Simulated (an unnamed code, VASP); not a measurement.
# GaAs in two plane-wave programs

Aim: how closely do two programs agree when they are given the same cell, functional and k mesh? The cell is taken from a series of runs on this material, whose earlier steps may have relaxed, scaled, displaced or heated it; both programs get it as it stands.

Method: plane waves, with VASP 6.6.1 beside it; PBE, in the unnamed code.

### Step 1. Starting point

Symmetry: Imm2, No. 44, orthorhombic system. The conventional cell has a = 3.982 Å, b = 4.065 Å, c = 5.793 Å, α = 90.00°, β = 90.00°, γ = 90.00°. Nearest to Ga lie 4 As at 2.47 to 2.49 Å. Nearest to As lie 4 Ga at 2.47 to 2.49 Å. Farther neighbours are not listed.

### Step 2. VASP: zone-centre phonons, PBE

Second derivatives magnify differences that forces hide, and they need a tight electronic threshold.

Lines of VASP's logs that name or quote its potential files are left out.

Contents of INCAR:

```
SYSTEM = GaAs
PREC = Accurate
ENCUT = 500
EDIFF = 1E-08
NELM = 120
ISMEAR = 0
SIGMA = 0.02
LREAL = .FALSE.
ALGO = Normal
GGA = PE
NBANDS = 15
LORBIT = 11
LWAVE = .FALSE.
LCHARG = .FALSE.
ISIF = 2
IBRION = 8
LASPH = .TRUE.
GGA_COMPAT = .FALSE.
EFERMI = MIDGAP
KPAR = 2
```

Contents of POSCAR:

```
GaAs
1.0
   -0.0293080094      2.8447962462      2.8965174062
    2.8447962462     -0.0293080094      2.8965174062
    2.8154882368      2.8154882368      0.0000000000
Ga As
1 1
Direct
    0.0013259244      0.0013259244      0.9986740756
    0.7486740756      0.7486740756      0.7513259244
```

Contents of KPOINTS:

```
Automatic mesh
0
Gamma
12 12 12
0 0 0
```

Potentials, in the order of the species: Ga_d and As (PBE family, release 64).

Launch:

```sh
$ mpirun -np 2 vasp_std
```

Numbers of over 12 decimals in the logs are rounded to 6 here.

What it wrote:

```text
[banner, memory and clock lines left out]
running    2 mpi-ranks, on    1 nodes
 distrk:  each k-point on    1 cores,    2 groups
 distr:  one band on    1 cores,    1 groups

 POSCAR found type information on POSCAR GaAs
 POSCAR found :  2 types and       2 ions
 LDA part: xc-table for (Slater+PW92), standard interpolation
 POSCAR, INCAR and KPOINTS ok, starting setup
 FFT: planning ... GRIDC
 FFT: planning ... GRID_SOFT
 FFT: planning ... GRID
 WAVECAR not read
 entering main loop
       N       E                     dE             d eps       ncg     rms          rms(c)
DAV:   1     0.815755824249E+02    0.81576E+02   -0.88009E+03  8527   0.158E+03
DAV:   2    -0.193891818634E+01   -0.83515E+02   -0.79899E+02  9471   0.311E+02
DAV:   3    -0.831798941273E+01   -0.63791E+01   -0.63483E+01 10150   0.686E+01
DAV:   4    -0.842012045566E+01   -0.10213E+00   -0.10210E+00 10204   0.970E+00
DAV:   5    -0.842162165973E+01   -0.15012E-02   -0.15012E-02 10808   0.105E+00    0.279E+00
DAV:   6    -0.828539799191E+01    0.13622E+00   -0.22351E-01 13002   0.811E+00    0.168E+00
DAV:   7    -0.826783407309E+01    0.17564E-01   -0.60870E-02 10737   0.180E+00    0.556E-01
DAV:   8    -0.826868606763E+01   -0.85199E-03   -0.99293E-03 10521   0.118E+00    0.970E-02
DAV:   9    -0.826908747890E+01   -0.40141E-03   -0.96498E-04 10150   0.392E-01    0.531E-02
DAV:  10    -0.826915132328E+01   -0.63844E-04   -0.69573E-05 11232   0.825E-02    0.286E-02
DAV:  11    -0.826920393206E+01   -0.52609E-04   -0.76566E-05  9660   0.666E-02    0.350E-03
DAV:  12    -0.826920432380E+01   -0.39174E-06   -0.12957E-06 10682   0.157E-02    0.142E-03
DAV:  13    -0.826920468312E+01   -0.35931E-06   -0.51767E-07 10234   0.507E-03    0.591E-04
DAV:  14    -0.826920467369E+01    0.94310E-08   -0.10598E-08  8522   0.113E-03
   1 F= -.82692047E+01 E0= -.82692047E+01  d E =-.548125E-09
 Linear response reoptimize wavefunctions to high precision
DAV:   1    -0.826920471059E+01   -0.36906E-07   -0.38896E-09  9925   0.605E-04
DAV:   2    -0.826920471062E+01   -0.31378E-10   -0.12814E-10  7077   0.882E-05
 Linear response DOF=           4
 Linear response progress:
  Degree of freedom:   1/  4
       N       E                     dE             d eps       ncg     rms          rms(c)
RMM:   1    -0.164353849685E+00   -0.16435E+00    0.76086E-02 33024   0.800E+00
RMM:   2    -0.163184284192E+00    0.11696E-02   -0.25227E-02 50424   0.135E+00    0.416E-02
RMM:   3    -0.163399358257E+00   -0.21507E-03   -0.35099E-03 52552   0.410E-01    0.264E-02
RMM:   4    -0.163225321828E+00    0.17404E-03   -0.17184E-03 55771   0.186E-01    0.912E-03
RMM:   5    -0.163211072630E+00    0.14249E-04   -0.52145E-05 55100   0.465E-02    0.418E-03
RMM:   6    -0.163224473276E+00   -0.13401E-04   -0.79923E-06 52774   0.184E-02    0.572E-04
RMM:   7    -0.163222236523E+00    0.22368E-05   -0.18399E-06 54590   0.758E-03    0.338E-04
RMM:   8    -0.163226052497E+00   -0.38160E-05   -0.63197E-07 52346   0.329E-03    0.858E-05
RMM:   9    -0.163226628624E+00   -0.57613E-06   -0.17326E-07 54767   0.141E-03    0.345E-05
RMM:  10    -0.163226994685E+00   -0.36606E-06   -0.11784E-07 54833   0.656E-04    0.190E-05
RMM:  11    -0.163227200655E+00   -0.20597E-06   -0.27139E-08 50660   0.302E-04    0.867E-06
RMM:  12    -0.163227161085E+00    0.39570E-07   -0.17800E-08 54806   0.147E-04    0.339E-06
RMM:  13    -0.163227215056E+00   -0.53971E-07   -0.13072E-08 54802   0.718E-05    0.117E-06
RMM:  14    -0.163227226394E+00   -0.11338E-07    0.94678E-11 54220   0.369E-05    0.709E-07
RMM:  15    -0.163227235792E+00   -0.93977E-08   -0.17906E-09 51472   0.208E-05    0.156E-07
 first order change of Fermi-energy  -0.17639E-04
 force on displaced ion       1 direction 1 :  -8.669  -0.188  -0.000
 Linear response progress:
  Degree of freedom:   2/  4
       N       E                     dE             d eps       ncg     rms          rms(c)
RMM:   1    -0.164572843312E+00   -0.16457E+00    0.64973E-02 10640   0.790E+00
RMM:   2    -0.163384157955E+00    0.11887E-02   -0.25325E-02 16032   0.132E+00    0.415E-02
RMM:   3    -0.163490446063E+00   -0.10629E-03   -0.31597E-03 16799   0.400E-01    0.267E-02
RMM:   4    -0.163311024593E+00    0.17942E-03   -0.12074E-03 17700   0.174E-01    0.913E-03
RMM:   5    -0.163329088994E+00   -0.18064E-04   -0.34709E-05 17518   0.444E-02    0.380E-03
RMM:   6    -0.163341515975E+00   -0.12427E-04   -0.99951E-06 16882   0.174E-02    0.530E-04
RMM:   7    -0.163341588927E+00   -0.72952E-07   -0.23096E-06 17206   0.725E-03    0.302E-04
RMM:   8    -0.163344053343E+00   -0.24644E-05    0.59193E-07 16786   0.318E-03    0.835E-05
RMM:   9    -0.163345090529E+00   -0.10372E-05   -0.61992E-07 17269   0.140E-03    0.275E-05
RMM:  10    -0.163345254150E+00   -0.16362E-06   -0.20079E-07 17404   0.648E-04    0.138E-05
RMM:  11    -0.163345411828E+00   -0.15768E-06    0.18171E-07 16462   0.303E-04    0.591E-06
RMM:  12    -0.163345314310E+00    0.97518E-07   -0.15307E-08 17468   0.144E-04    0.527E-06
RMM:  13    -0.163345360685E+00   -0.46375E-07   -0.33527E-08 17310   0.702E-05    0.363E-06
RMM:  14    -0.163345422026E+00   -0.61341E-07    0.23946E-08 17328   0.385E-05    0.929E-07
RMM:  15    -0.163345408454E+00    0.13572E-07   -0.40038E-09 16059   0.207E-05    0.634E-07
RMM:  16    -0.163345419574E+00   -0.11120E-07   -0.79247E-09 15273   0.131E-05    0.125E-07
RMM:  17    -0.163345418161E+00    0.14129E-08    0.13368E-09 10620   0.923E-06    0.675E-08
 first order change of Fermi-energy   0.13879E+01
 force on displaced ion       1 direction 3 :  -0.000  -0.000  -8.728
 Linear response progress:
  Degree of freedom:   3/  4
       N       E                     dE             d eps       ncg     rms          rms(c)
RMM:   1    -0.442130527786E-01   -0.44213E-01    0.63480E-02 58978   0.143E+00
RMM:   2    -0.434874662073E-01    0.72559E-03   -0.38121E-03 46561   0.368E-01    0.782E-02
RMM:   3    -0.434962175689E-01   -0.87514E-05   -0.29819E-04 52814   0.117E-01    0.445E-02
RMM:   4    -0.437491450497E-01   -0.25293E-03   -0.51568E-05 52902   0.532E-02    0.432E-03
RMM:   5    -0.437615477564E-01   -0.12403E-04   -0.42682E-06 53541   0.147E-02    0.228E-03
RMM:   6    -0.437502830651E-01    0.11265E-04   -0.82856E-07 51063   0.535E-03    0.528E-04
RMM:   7    -0.437493279549E-01    0.95511E-06   -0.98481E-08 53588   0.192E-03    0.161E-04
RMM:   8    -0.437490211672E-01    0.30679E-06   -0.24153E-08 51704   0.790E-04    0.471E-05
RMM:   9    -0.437489410407E-01    0.80127E-07   -0.21511E-09 52618   0.300E-04    0.744E-06
RMM:  10    -0.437488700984E-01    0.70942E-07   -0.14390E-09 52963   0.111E-04    0.423E-06
RMM:  11    -0.437488758079E-01   -0.57095E-08   -0.72848E-10 51995   0.442E-05    0.142E-06
 first order change of Fermi-energy   0.12937E-03
 force on displaced ion       2 direction 1 :  -8.699  -0.193  -0.000
 Linear response progress:
  Degree of freedom:   4/  4
       N       E                     dE             d eps       ncg     rms          rms(c)
RMM:   1    -0.442533797055E-01   -0.44253E-01    0.64904E-02 18358   0.145E+00
RMM:   2    -0.435740630223E-01    0.67932E-03   -0.39045E-03 15029   0.365E-01    0.796E-02
RMM:   3    -0.435941593582E-01   -0.20096E-04   -0.30194E-04 16942   0.115E-01    0.452E-02
RMM:   4    -0.438596716730E-01   -0.26551E-03   -0.55593E-05 16952   0.534E-02    0.438E-03
RMM:   5    -0.438705698411E-01   -0.10898E-04   -0.48496E-06 17363   0.149E-02    0.234E-03
RMM:   6    -0.438579631169E-01    0.12607E-04   -0.75248E-07 16510   0.530E-03    0.556E-04
RMM:   7    -0.438574022082E-01    0.56091E-06   -0.94094E-08 16911   0.195E-03    0.178E-04
RMM:   8    -0.438570446948E-01    0.35751E-06   -0.18832E-08 16242   0.822E-04    0.485E-05
RMM:   9    -0.438569674682E-01    0.77227E-07   -0.29423E-09 16920   0.307E-04    0.184E-05
RMM:  10    -0.438568884974E-01    0.78971E-07   -0.69343E-10 16677   0.113E-04    0.416E-06
RMM:  11    -0.438569060524E-01   -0.17555E-07   -0.42400E-10 16877   0.450E-05    0.119E-06
RMM:  12    -0.438569028538E-01    0.31986E-08   -0.14066E-10 16659   0.188E-05    0.615E-07
 first order change of Fermi-energy  -0.13872E+01
 force on displaced ion       2 direction 3 :  -0.000  -0.000  -8.737
 Linear response finished
```

Hardware: 2 MPI ranks of Intel Xeon Platinum 8259CL at 2.50GHz (Skylake/Cascade Lake), shared host.

Parts of OUTCAR (step 2):

```text
ion  position               nearest neighbor table
   1  0.001  0.001  0.999-   2 2.47   2 2.47   2 2.49   2 2.49
   2  0.749  0.749  0.751-   1 2.47   1 2.47   1 2.49   1 2.49

  LATTYP: Found a body centered orthorhombic cell.
 ALAT       =     3.9817016492
 B/A-ratio  =     1.0208191311
 C/A-ratio  =     1.4549143363

 Subroutine GETGRP returns: Found  4 space group operations
 (whereof  4 operations were pure point group operations)

The static configuration has the point symmetry C_2v.

 Found    280 irreducible k-points:

   k-points           NKPTS =    280   k-points in BZ     NKDIM =    280   number of bands    NBANDS=     15

   dimension x,y,z NGX =    30 NGY =   30 NGZ =   30
   dimension x,y,z NGXF=    60 NGYF=   60 NGZF=   60

   ENCUT  =  500.0 eV  36.75 Ry    6.06 a.u.   7.40  7.40  7.26*2*pi/ulx,y,z

   NELECT =      18.0000    total number of electrons

 k-points in reciprocal lattice and weights: Automatic mesh
   0.00000000  0.00000000  0.00000000       0.001
   0.08333333  0.00000000  0.00000000       0.002
   0.16666667 -0.00000000  0.00000000       0.002
   0.25000000  0.00000000  0.00000000       0.002
   0.33333333  0.00000000  0.00000000       0.002
   0.41666667  0.00000000  0.00000000       0.002
   0.50000000  0.00000000  0.00000000       0.001
   0.08333333  0.08333333  0.00000000       0.001
   0.16666667  0.08333333  0.00000000       0.002
[...]
0.25000000  0.25000000  0.50000000       0.001
  -0.25000000  0.25000000  0.50000000       0.001

 average (electrostatic) potential at core
       1 -66.6847       2 -50.6389

  Total        0.3660623      0.3660623      0.0438922      0.3224440      0.0000000      0.0000000
  in kB       12.5113207     12.5113207      1.5001518     11.0205319      0.0000000      0.0000000
  external PRESSURE =       8.8409311 kB  Pullay stress =       0.0000000 kB

  energy-cutoff  :      500.00
  volume of cell :       46.88
      direct lattice vectors                 reciprocal lattice vectors
    -0.029308009  2.844796246  2.896517406    -0.173967245  0.173967245  0.172621093
     2.844796246 -0.029308009  2.896517406     0.173967245 -0.173967245  0.172621093
     2.815488237  2.815488237  0.000000000     0.177589092  0.177589092 -0.172621093

 POSITION                                       TOTAL-FORCE (eV/Angst)
 -----------------------------------------------------------------------------------
      2.81549      2.81549      0.00768         0.000000      0.000000      0.001491
      4.22323      4.22323      4.33709        -0.000000     -0.000000     -0.001491
 -----------------------------------------------------------------------------------
    total drift:                               -0.000001     -0.000001      0.000026

 Eigenvectors and eigenvalues of the dynamical matrix
 ----------------------------------------------------

   1 f  =    7.749580 THz    48.692050 2PiTHz  258.498177 cm-1    32.049675 meV
             X         Y         Z           dx          dy          dz
      2.815488  2.815488  0.007681     0.508418    0.508418    0.000000
      4.223232  4.223232  4.337095    -0.491437   -0.491437    0.000000

   2 f  =    7.687325 THz    48.300887 2PiTHz  256.421559 cm-1    31.792207 meV
             X         Y         Z           dx          dy          dz
      2.815488  2.815488  0.007681    -0.000000   -0.000000   -0.719508
      4.223232  4.223232  4.337095     0.000000    0.000000    0.694484

   3 f  =    7.581203 THz    47.634102 2PiTHz  252.881703 cm-1    31.353321 meV
             X         Y         Z           dx          dy          dz
      2.815488  2.815488  0.007681    -0.508539    0.508539    0.000000
      4.223232  4.223232  4.337095     0.491312   -0.491312    0.000000

   4 f/i=    0.002151 THz     0.013517 2PiTHz    0.071759 cm-1     0.008897 meV
             X         Y         Z           dx          dy          dz
      2.815488  2.815488  0.007681    -0.000000   -0.000000   -0.694484
      4.223232  4.223232  4.337095     0.000000    0.000000   -0.719508

   5 f/i=    0.005668 THz     0.035615 2PiTHz    0.189073 cm-1     0.023442 meV
             X         Y         Z           dx          dy          dz
      2.815488  2.815488  0.007681    -0.491312    0.491312    0.000000
      4.223232  4.223232  4.337095    -0.508539    0.508539    0.000000

   6 f/i=    0.007699 THz     0.048374 2PiTHz    0.256812 cm-1     0.031841 meV
             X         Y         Z           dx          dy          dz
      2.815488  2.815488  0.007681     0.491437    0.491437    0.000000
      4.223232  4.223232  4.337095     0.508418    0.508418    0.000000

 ELASTIC MODULI CONTR FROM IONIC RELAXATION (kBar)
 Direction    XX          YY          ZZ          XY          YZ          ZX
 --------------------------------------------------------------------------------
 XX          -0.5027     -0.5027     -0.8368     -8.8871     -0.0000     -0.0000
 YY          -0.5027     -0.5027     -0.8368     -8.8871     -0.0000     -0.0000
 ZZ          -0.8368     -0.8368     -1.3928    -14.7925     -0.0000     -0.0000
 XY          -8.8871     -8.8871    -14.7925   -157.1090     -0.0000     -0.0000
 YZ          -0.0000     -0.0000     -0.0000     -0.0000   -162.9460    -20.6004
 ZX          -0.0000     -0.0000     -0.0000     -0.0000    -20.6004   -155.3631
 --------------------------------------------------------------------------------
```

[end of part 1 of 2]

[Lines on the potential files, build, host, timing and source positions are cut from VASP's logs without a mark.]

[Logs are printed without paths, hosts, clocks, repeated set-up lines and the standing remarks that a program may print on its own settings, such as how far it seeks lower states.]

[Hosts, paths, dates, database ids (printed as entryN), source tags and the programs' standing remarks are cut or masked in the printed files.]

[VASP runs that did not converge can be left out without a line of their own.]
